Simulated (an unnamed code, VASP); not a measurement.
# Cross-check of KZnF3 between VASP and the unnamed code

One calculation is typed for both programs; each brings its own data sets. How far apart do they land? The cell is taken from a series of runs on this material, whose earlier steps may have relaxed, scaled, displaced or heated it; both programs get it as it stands.

Method: plane waves, with VASP 6.6.1 beside it; r2SCANh with an exact-exchange share of 0.1, in the unnamed code.

### 1. Starting point

Symmetry: Pm-3m, No. 221, cubic system. Conventional cell: a = 4.050 Å, b = 4.050 Å, c = 4.050 Å, α = 90.00°, β = 90.00°, γ = 90.00°. K has 12 F at 2.86 Å nearest. Zn has 6 F at 2.02 Å nearest. Nearest to F lie 2 Zn at 2.02 Å and 4 K at 2.86 Å. Farther neighbours and most contacts between anions are not listed.

### 2. The unnamed code: single point, r2SCANh with an exact-exchange share of 0.1

The unnamed code runs on its default PAW (the set named soft_2) files.

A single point takes one fixed geometry, so differences don't come from the geometry; what else differs is listed under the comparison.

input.yaml

```yaml
crystal:
  lattice:
    - [4.05, 0.0, 0.0]
    - [0.0, 4.05, 0.0]
    - [0.0, 0.0, 4.05]
  atoms:
    - { symbol: K, position: [0.0, 0.0, 0.0] }
    - { symbol: Zn, position: [0.5, 0.5, 0.5] }
    - { symbol: F, position: [0.5, 0.5, 0.0] }
    - { symbol: F, position: [0.0, 0.5, 0.5] }
    - { symbol: F, position: [0.5, 0.0, 0.5] }
kpoints:
  mp_grid: { grid: [4, 4, 4] }
  band_path:
    path: [[0.0, 0.0, 0.0], [0.0, 0.5, 0.0], [0.5, 0.5, 0.0], [0.5, 0.5, 0.5]]
    npoints: 1
hamiltonian:
  xc: r2scanh
scf:
  occupations: { method: gaussian, width: 0.02 }
  n_extra_bands: 6
output:
  eigenvalues: true
  populations: true
```

Command:

```console
dft run input.yaml --threads 8 --pin off --max-ram 16384MiB --backend cpu --events-out ev --progress --plain --runs-dir out
```

Numbers of over 12 decimals in the logs are rounded to 6 here.

The program printed:

```text
scf.n_extra_bands = 6 over 21 filled bands (N_el = 42.0): the run solves 27 bands
Engine: dft, x86_64-unknown-linux-gnu
Pseudopotentials: kind: paw
Pseudopotential: K, paw, valence charge 9, recommended cutoff 500 eV (meta_gga), K.paw
Pseudopotential: Zn, paw, valence charge 12, recommended cutoff 500 eV (meta_gga), Zn.paw
Pseudopotential: F, paw, valence charge 7, recommended cutoff 500 eV (meta_gga), F.paw
Functional definition: r2SCANh
  parameter a = 0.1
  parameter k0 = 0.174
  parameter k1 = 0.065
  parameter a1 = 4.9479
  exchange = (1 - a)*r2scan_x(k0 = k0, k1 = k1, a1 = a1) + a*exact_x
  correlation = r2scan_c
Crystal: 5 atoms, lattice volume = 66.430 Å³
Basis set: ecut = 500 eV, 1743 PW (Γ), exchange–correlation on 120×120×120 points (64 copies of the dense FFT grid, shifted against one another)
Bands: 27, of which v1, the nominal top of the filled ones, is band 21 counted from 1 (20 counted from 0)
Symmetry: 48 space group operations
Space group: Pm-3m (ITA 221), of the structure as read, at distance tolerance 4.1e-5 Å
k-points: 10 of 64
Non-local potential: K, projectors of the file, l = 0: 3, l = 1: 2, l = 2: 2
Non-local potential: Zn, projectors of the file, l = 0: 2, l = 1: 2, l = 2: 3, l = 3: 1
Non-local potential: F, projectors of the file, l = 0: 2, l = 1: 2, l = 2: 1
PAW form: soft (Blöchl's): semilocal exchange-correlation on the pseudo side does not see the compensation charge
PAW frozen core: K, regenerated for the run's functional, and the local potential with it (the file was generated under x = pbe(κ = 0.804, μ = 0.219515), c = pbe(β = 0.066725))
PAW frozen core: Zn, regenerated for the run's functional, and the local potential with it (the file was generated under x = pbe(κ = 0.804, μ = 0.219515), c = pbe(β = 0.066725))
PAW frozen core: F, regenerated for the run's functional, and the local potential with it (the file was generated under x = pbe(κ = 0.804, μ = 0.219515), c = pbe(β = 0.066725))
PAW one-centre angular grid: K, 302 points (default); XC on 160 Gauss nodes
PAW one-centre angular grid: Zn, 590 points (default); XC on 261 of its mesh's 2673 points in the sphere
PAW one-centre angular grid: F, 302 points (default); XC on 160 Gauss nodes
Initial density: superposition of atomic densities (neutral atoms: chi_scale 0, normalization atom), corrected by the library's trained network
Initial wavefunctions: pseudopotential atomic-orbital guess
Functional: x = r2scan, c = r2scan; τ floored in thin density (d = 2e-4 eV/Å³), warm-up for x = 0.9 r2scan + 0.1 exact, c = r2scan; τ floored in thin density (d = 2e-4 eV/Å³)
SCF iter   1: F=—  HF=-7302.852238 eV  |F-HF|=—  |Δ(HF+E_count)|=         —  Δρ=1.31e-2  dr2=6.19e-2  dr2_τ=8.24e-2  ethr=1.77e-3  ⟨swp⟩=13.7  Hψ=1420  notcnv=0
preconditioner: auto → none  [insulator: Δε(μ)=4.843 eV  Ē_g=18.858 eV  σ=0.020 eV  W_gap=1.00  n_scr=18 (ndim 8)  ℏωp=29.5 eV  f_vac=0.051  D(μ)=0.00/eV (n_scr^D=0)]
iter 2 solved again at ethr=7.03e-6 eV; its pass at ethr=1.47e-4 eV (dr2=2.95e-3 eV) is discarded
SCF iter   2: F=—  HF=-7302.899748 eV  |F-HF|=—  |Δ(HF+E_count)|=   4.75e-2  Δρ=3.74e-3  dr2=2.95e-3  dr2_τ=1.02e-3  ethr=7.03e-6  ⟨swp⟩=2.7  Hψ=1453  notcnv=0  defer=3
SCF iter   3: F=-7302.898439 eV  HF=-7302.898587 eV  |F-HF|=1.48e-4  |Δ(HF+E_count)|=   1.16e-3  Δρ=2.42e-3  dr2=1.32e-3  dr2_τ=1.33e-4  ethr=7.03e-6  ⟨swp⟩=4.2  Hψ=767  notcnv=0  defer=1
SCF 1 stopped early in 3 iterations: F = -7302.898439 eV  dr2 = 1.32e-3
  greatest PAW one-centre occupation: 0.994 electrons in one spin orbital (limit 2), on the Zn atom at site 1 (counted from 0), in its partial waves of l = 2
Initial density: handed on by an earlier stage of this run
Initial wavefunctions: those handed on with the density
Functional: x = 0.9 r2scan + 0.1 exact, c = r2scan; τ floored in thin density (d = 2e-4 eV/Å³)
Frozen-core exchange: fock
SCF iter   1: F=—  HF=-7301.812765 eV  |F-HF|=—  |Δ(HF+E_count)|=         —  Δρ=6.68e-3  dr2=1.55e-2  dr2_τ=3.94e-4  ethr=3.14e-5  ⟨swp⟩=5.4  Hψ=980  notcnv=0
preconditioner: auto → none  [insulator: Δε(μ)=5.901 eV  Ē_g=20.048 eV  σ=0.020 eV  W_gap=1.00  n_scr=18 (ndim 8)  ℏωp=29.5 eV  f_vac=0.055  D(μ)=0.00/eV (n_scr^D=0)]
SCF iter   2: F=—  HF=-7301.809223 eV  |F-HF|=—  |Δ(HF+E_count)|=   3.54e-3  Δρ=2.10e-3  dr2=1.10e-3  dr2_τ=9.46e-5  ethr=3.14e-5  ⟨swp⟩=4.1  Hψ=668  notcnv=0  defer=1
SCF iter   3: F=—  HF=-7301.810010 eV  |F-HF|=—  |Δ(HF+E_count)|=   7.88e-4  Δρ=5.85e-4  dr2=1.48e-4  dr2_τ=7.36e-6  ethr=2.48e-6  ⟨swp⟩=3.8  Hψ=670  notcnv=0  defer=1
SCF iter   4: F=—  HF=-7301.809995 eV  |F-HF|=—  |Δ(HF+E_count)|=   1.51e-5  Δρ=4.79e-4  dr2=1.02e-4  dr2_τ=7.83e-6  ethr=3.34e-7  ⟨swp⟩=4.0  Hψ=803  notcnv=0
SCF iter   5: F=—  HF=-7301.809961 eV  |F-HF|=—  |Δ(HF+E_count)|=   3.43e-5  Δρ=1.93e-4  dr2=2.35e-5  dr2_τ=9.94e-7  ethr=2.24e-7  ⟨swp⟩=3.0  Hψ=521  notcnv=0
SCF iter   6: F=-7301.809957 eV  HF=-7301.809958 eV  |F-HF|=2.00e-7  |Δ(HF+E_count)|=   3.34e-6  Δρ=3.34e-5  dr2=6.13e-7  dr2_τ=6.27e-8  ethr=3.73e-8  ⟨swp⟩=4.0  Hψ=692  notcnv=0
SCF 2 stopped early in 6 iterations: F = -7301.809957 eV  dr2 = 6.13e-7
hybrid outer 1: dexx = +7.947e-4 eV, tail = 2.67e-6 eV
Frozen-core exchange: fock
SCF iter   1: F=—  HF=-7301.809947 eV  |F-HF|=—  |Δ(HF+E_count)|=         —  Δρ=4.02e-5  dr2=7.38e-7  dr2_τ=4.13e-8  ethr=3.18e-8  ⟨swp⟩=7.3  Hψ=696  notcnv=0
preconditioner: auto → none  [insulator: Δε(μ)=5.835 eV  Ē_g=19.990 eV  σ=0.020 eV  W_gap=1.00  n_scr=18 (ndim 8)  ℏωp=29.5 eV  f_vac=0.059  D(μ)=0.00/eV (n_scr^D=0)]
SCF iter   2: F=—  HF=-7301.809947 eV  |F-HF|=—  |Δ(HF+E_count)|=   2.63e-7  Δρ=2.42e-5  dr2=2.42e-7  dr2_τ=1.20e-8  ethr=1.75e-9  ⟨swp⟩=4.0  Hψ=615  notcnv=0
SCF iter   3: F=-7301.809947 eV  HF=-7301.809947 eV  |F-HF|=1.91e-8  |Δ(HF+E_count)|=   6.29e-8  Δρ=7.09e-6  dr2=2.54e-8  dr2_τ=6.51e-9  ethr=5.70e-10  ⟨swp⟩=3.4  Hψ=540  notcnv=0
SCF 3 converged in 3 iterations: F = -7301.809947 eV  dr2 = 2.54e-8
hybrid outer 2: dexx = +6.244e-9 eV, tail = 6.89e-8 eV, Δε = 2.19e-3 eV (about 7.79e-4 eV left of the loop's levels)
NSCF: frozen V_eff on 4 k-points
hybrid SCF converged: 2 outer / 9 inner (+3 warm-up), last move |dexx| = 6.24e-9 eV, tail = 6.89e-8 eV
Stability not checked: this state was not tested for a lower state beside it, because the functional holds exact exchange (a hybrid, or Hartree-Fock), whose exchange loop this test does not read (fock_operator; see scf.lower_state_search)
Free energy (F): -7301.809947 eV
Frozen-core exchange: fock
Harris-Foulkes:  -7301.809947 eV  (|F-HF|=1.91e-8)
Internal energy: -7301.809947 eV  (E = F + TS)
E sigma→0 (E₀):  -7301.809947 eV
Fermi energy:    5.813077 eV
--- Per-component energies (eV) ---
  E_band       = -221.947286
  E_kinetic    = 1011.787669
  E_local      = -4068.946168  (includes V_loc(G=0)·N_el)
  E_nonlocal   = 859.841873
  E_hartree    = 1613.959353
  E_xc         = -449.708195
  E_vxc        = -530.479335  (∫ρ·V_xc dr)
  E_exx        = -65.575533  (= α·E_x^exact, valence–valence)
  E_paw        = -3236.760696  (= ΣΔE_a)
  E_vpaw       = -624.874658  (= ΣTr[D̂ρ^β])
  E_aug_tail   = 0.003152  (compensation charges beyond the density's cutoff)
  E_vtau       = 33.955748  (kinetic-family band-sum trace: ∫τ·v_τ [+ j·A + Jᵃ·Aᵃ] dr)
  E_ewald      = -2966.144187
  E_core_change = -0.267214  (= ΣΔE_core)
  E_smearing   = -0.000000  (= −TS)
  E_closure    = -0.000000  (closes the sum)
  Σ components = -7301.809947   (vs F -7301.809947, Δ=0.00e0)
--- Band table (eV; the first three rows and the last of 10) ---
  k-point 0: bands = [... 17 lower, 0.7620, 1.0269, 1.0269, 1.0269, 8.7309, 13.4320, 13.4320, 14.4204, ... 2 higher]
  k-point 1: bands = [... 17 lower, 0.8192, 1.0416, 1.0416, 1.0850, 9.8466, 13.7555, 13.9089, 15.0886, ... 2 higher]
  k-point 2: bands = [... 17 lower, 0.8360, 1.0905, 1.0905, 1.3007, 11.5660, 13.1195, 14.4299, 16.0811, ... 2 higher]
  k-point 9: bands = [... 17 lower, 1.3631, 1.3631, 2.8952, 2.8952, 13.3527, 13.3527, 13.3527, 15.5281, ... 2 higher]
--- Löwdin populations: 5 sites ---
  site symbol       q [e]
     0      K      8.1749
     1     Zn     10.3916
     2      F      7.7539
     3      F      7.7539
     4      F      7.7539
  spilling = 0.004088 (of n_electrons = 42.000000)
```

The job ended after 18 s (8 threads of Intel Xeon at 2.70GHz, shared host; peak memory 1.7 GiB).

### 3. VASP: single point, r2SCANh with an exact-exchange share of 0.1

The same cell, functional, mesh and smearing now go to VASP, with its own data sets.

Lines of VASP's logs that name or quote its potential files are left out.

The run reads the wave functions of an earlier VASP run, which isn't shown here.

INCAR

```
SYSTEM = KZnF3
PREC = Accurate
ENCUT = 520
EDIFF = 1E-06
NELM = 100
ISMEAR = 0
SIGMA = 0.02
LREAL = .FALSE.
ALGO = Normal
LHFCALC = .TRUE.
AEXX = 0.1
METAGGA = R2SCAN
LASPH = .TRUE.
NBANDS = 27
PRECFOCK = Fast
LORBIT = 11
LWAVE = .FALSE.
LCHARG = .FALSE.
KPAR = 8
ISIF = 2
```

POSCAR

```
KZnF3
1.0
    4.0500000000      0.0000000000      0.0000000000
    0.0000000000      4.0500000000      0.0000000000
    0.0000000000      0.0000000000      4.0500000000
K Zn F
1 1 3
Direct
    0.0000000000      0.0000000000      0.0000000000
    0.5000000000      0.5000000000      0.5000000000
    0.5000000000      0.5000000000      0.0000000000
    0.0000000000      0.5000000000      0.5000000000
    0.5000000000      0.0000000000      0.5000000000
```

KPOINTS

```
Automatic mesh
0
Gamma
4 4 4
0 0 0
```

PAW data sets: K_sv, Zn and F (PBE family, release 64).

Command:

```console
mpirun -np 8 vasp_std
```

The program printed:

```text
[banner, memory and clock lines left out]
running    8 mpi-ranks, on    1 nodes
 distrk:  each k-point on    1 cores,    8 groups
 distr:  one band on    1 cores,    1 groups

 POSCAR found type information on POSCAR K ZnF
 POSCAR found :  3 types and       5 ions
|                                                                             |
|           W    W    AA    RRRRR   N    N  II  N    N   GGGG   !!!           |
|           W    W   A  A   R    R  NN   N  II  NN   N  G    G  !!!           |
|           W    W  A    A  R    R  N N  N  II  N N  N  G       !!!           |
|           W WW W  AAAAAA  RRRRR   N  N N  II  N  N N  G  GGG   !            |
|           WW  WW  A    A  R   R   N   NN  II  N   NN  G    G                |
|           W    W  A    A  R    R  N    N  II  N    N   GGGG   !!!           |
|                                                                             |
|     For optimal performance we recommend to set                             |
|       NCORE = 2 up to number-of-cores-per-socket                            |
|     NCORE specifies how many cores store one orbital (NPAR=cpu/NCORE).      |
|     This setting can greatly improve the performance of VASP for DFT.       |
|     The default, NCORE=1 might be grossly inefficient on modern             |
|     multi-core architectures or massively parallel machines. Do your        |
|     Unfortunately you need to use the default for GW and RPA                |
|     calculations (for HF NCORE is supported but not extensively tested      |
|     yet).                                                                   |
|                                                                             |

|                                                                             |
|               ----> ADVICE to this user running VASP <----                  |
|                                                                             |
|     You enforced a specific xc type in the INCAR file but a different       |
|     [... a line on the potential file left out ...]
|     I HOPE YOU KNOW WHAT YOU ARE DOING!                                     |
|                                                                             |

 LDA part: xc-table for (None), standard interpolation
 found WAVECAR, reading the header
 POSCAR, INCAR and KPOINTS ok, starting setup
 FFT: planning ... GRIDC
 FFT: planning ... GRID_SOFT
 FFT: planning ... GRID
 reading WAVECAR
 the WAVECAR file was read successfully
 initial charge from wavefunction
 entering main loop
       N       E                     dE             d eps       ncg     rms          rms(c)
DAV:   1    -0.392944357058E+02   -0.39294E+02   -0.14635E+00   580   0.181E+01    0.264E+00
DAV:   2    -0.392686198313E+02    0.25816E-01   -0.21352E-01   615   0.816E+00    0.128E+00
DAV:   3    -0.392680746159E+02    0.54522E-03   -0.18120E-02   671   0.166E+00    0.712E-01
DAV:   4    -0.392681083539E+02   -0.33738E-04   -0.11542E-03   719   0.351E-01    0.414E-01
DAV:   5    -0.392681047024E+02    0.36514E-05   -0.15503E-04   730   0.104E-01    0.243E-01
DAV:   6    -0.392681097577E+02   -0.50553E-05   -0.37102E-05   783   0.595E-02    0.144E-01
DAV:   7    -0.392681170360E+02   -0.72783E-05   -0.12188E-05   807   0.410E-02    0.857E-02
DAV:   8    -0.392681222755E+02   -0.52395E-05   -0.41108E-06   645   0.228E-02    0.512E-02
DAV:   9    -0.392681255726E+02   -0.32971E-05   -0.14136E-06   487   0.133E-02    0.309E-02
DAV:  10    -0.392681275202E+02   -0.19476E-05   -0.71760E-07   422   0.931E-03    0.187E-02
DAV:  11    -0.392681288783E+02   -0.13581E-05   -0.21336E-07   333   0.624E-03    0.114E-02
DAV:  12    -0.392681295443E+02   -0.66599E-06   -0.18007E-07   327   0.504E-03
   1 F= -.39268130E+02 E0= -.39268130E+02  d E =-.754455E-13
```

From OUTCAR (step 3):

```text
ion  position               nearest neighbor table
   1  0.000  0.000  0.000-
   2  0.500  0.500  0.500-   3 2.02   4 2.02   5 2.02   3 2.02   5 2.02   4 2.02
   3  0.500  0.500  0.000-   2 2.02   2 2.02
   4  0.000  0.500  0.500-   2 2.02   2 2.02
   5  0.500  0.000  0.500-   2 2.02   2 2.02

  LATTYP: Found a simple cubic cell.
 ALAT       =     4.0500000000

 Subroutine GETGRP returns: Found 48 space group operations
 (whereof 48 operations were pure point group operations)

The static configuration has the point symmetry O_h .

 Found     10 irreducible k-points:

   k-points           NKPTS =     10   k-points in BZ     NKDIM =     64   number of bands    NBANDS=     27

   dimension x,y,z NGX =    30 NGY =   30 NGZ =   30
   dimension x,y,z NGXF=    60 NGYF=   60 NGZF=   60

   ENCUT  =  520.0 eV  38.22 Ry    6.18 a.u.   7.53  7.53  7.53*2*pi/ulx,y,z

   NELECT =      42.0000    total number of electrons

 k-points in reciprocal lattice and weights: Automatic mesh
   0.00000000  0.00000000  0.00000000       0.016
   0.25000000  0.00000000  0.00000000       0.094
   0.50000000  0.00000000  0.00000000       0.047
   0.25000000  0.25000000  0.00000000       0.188
   0.50000000  0.25000000  0.00000000       0.188
   0.50000000  0.50000000  0.00000000       0.047
   0.25000000  0.25000000  0.25000000       0.125
   0.50000000  0.25000000  0.25000000       0.188
   0.50000000  0.50000000  0.25000000       0.094
   0.50000000  0.50000000  0.50000000       0.016

  exchange ACFDT corr.  =         0.00000000  see jH, gK, PRB 81, 115126

 average (electrostatic) potential at core
       1 -36.2745       2 -38.5498       3 -79.0775       4 -79.0775       5 -79.0775

 E-fermi :  -1.9645

 k-point     1 :       0.0000    0.0000    0.0000
  band No.  band energies     occupation
    ...
     17      -4.2384      2.00000
     18      -4.2384      2.00000
     19      -3.9737      2.00000
     20      -3.9737      2.00000
     21      -3.9737      2.00000
     22       3.7031      0.00000
     23       8.4071      0.00000
     24       8.4071      0.00000
     25       9.3937      0.00000
     26      10.9816      0.00000
    ...

 k-point     2 :       0.2500    0.0000    0.0000
  band No.  band energies     occupation
    ...
     17      -4.1760      2.00000
     18      -4.1760      2.00000
     19      -3.9482      2.00000
     20      -3.9482      2.00000
     21      -3.8790      2.00000
     22       4.8209      0.00000
     23       8.7362      0.00000
     24       8.8876      0.00000
     25      10.0699      0.00000
     26      11.0409      0.00000
    ...

 k-point     3 :       0.5000    0.0000    0.0000
  band No.  band energies     occupation
    ...
     17      -4.1631      2.00000
     18      -4.1631      2.00000
     19      -3.8843      2.00000
     20      -3.8843      2.00000
     21      -3.6454      2.00000
     22       6.5403      0.00000
     23       8.1083      0.00000
     24       9.4138      0.00000
     25      11.0889      0.00000
     26      11.0889      0.00000
    ...

  Total       -0.1866707     -0.1866707     -0.1866707      0.0000000     -0.0000000      0.0000000
  in kB       -4.5021675     -4.5021675     -4.5021675      0.0000000     -0.0000000      0.0000000
  external PRESSURE =      -4.5021675 kB  Pullay stress =       0.0000000 kB

  energy-cutoff  :      520.00
  volume of cell :       66.43
      direct lattice vectors                 reciprocal lattice vectors
     4.050000000  0.000000000  0.000000000     0.246913580  0.000000000  0.000000000
     0.000000000  4.050000000  0.000000000     0.000000000  0.246913580  0.000000000
     0.000000000  0.000000000  4.050000000     0.000000000  0.000000000  0.246913580

 POSITION                                       TOTAL-FORCE (eV/Angst)
 -----------------------------------------------------------------------------------
      0.00000      0.00000      0.00000         0.000000      0.000000      0.000000
      2.02500      2.02500      2.02500         0.000000      0.000000      0.000000
      2.02500      2.02500      0.00000         0.000000      0.000000      0.000000
      0.00000      2.02500      2.02500         0.000000      0.000000      0.000000
      2.02500      0.00000      2.02500         0.000000      0.000000      0.000000
 -----------------------------------------------------------------------------------
    total drift:                                0.000000      0.000000      0.000000

  FREE ENERGIE OF THE ION-ELECTRON SYSTEM (eV)
  ---------------------------------------------------
  free  energy   TOTEN  =       -39.2681295443 eV

  energy  without entropy=      -39.2681295443  energy(sigma->0) =      -39.26812954

 total charge
# of ion       s       p       d       tot
------------------------------------------
    1        1.956   5.686   0.019   7.660
    2        0.307   0.355   9.977  10.640
    3        1.739   4.404   0.000   6.142
    4        1.739   4.404   0.000   6.142
    5        1.739   4.404   0.000   6.142
--------------------------------------------------
tot          7.479  19.252   9.996  36.727

[... 3 further parts left out ...]
```

The run ends at a pressure of -0.45 GPa.

### 4. Side by side

Known differences besides the potentials themselves: exact exchange at q = 0 is treated differently, which shows on coarse meshes; VASP keeps PBE cores, the unnamed code makes them for the functional; the cutoff is 500 eV in the unnamed code and 520 eV in VASP; VASP takes a coarser grid for exact exchange (PRECFOCK = Fast). Total energies have different zeros and are not compared.

Compared:

| quantity | unnamed code | VASP | difference |
| --- | --- | --- | --- |
| gap on the k mesh (eV) | 5.836 | 5.764 | +0.071 |

A gap on the mesh is an upper bound, since the band edges may lie between its points.

### 5. What came out

```json
{"difference in gap on the k mesh (single point, r2SCANh with an exact-exchange share of 0.1)": "0.071 eV"}
```

What this shows: The difference in gap on the k mesh is 0.071 eV (single point, r2SCANh with an exact-exchange share of 0.1), within the 0.08 eV picked in this series as the mark of a large difference. Such differences can come from data sets, numerical settings and the points named under the comparisons, not from the functional's error against experiment.

[Lines on the potential files, build, host, timing and source positions are cut from VASP's logs without a mark.]

[Logs are printed without paths, hosts, clocks, repeated set-up lines and the standing remarks that a program may print on its own settings, such as how far it seeks lower states.]

[Hosts, paths, dates, database ids (printed as entryN), source tags and the programs' standing remarks are cut or masked in the printed files.]

[VASP runs that did not converge can be left out without a line of their own.]
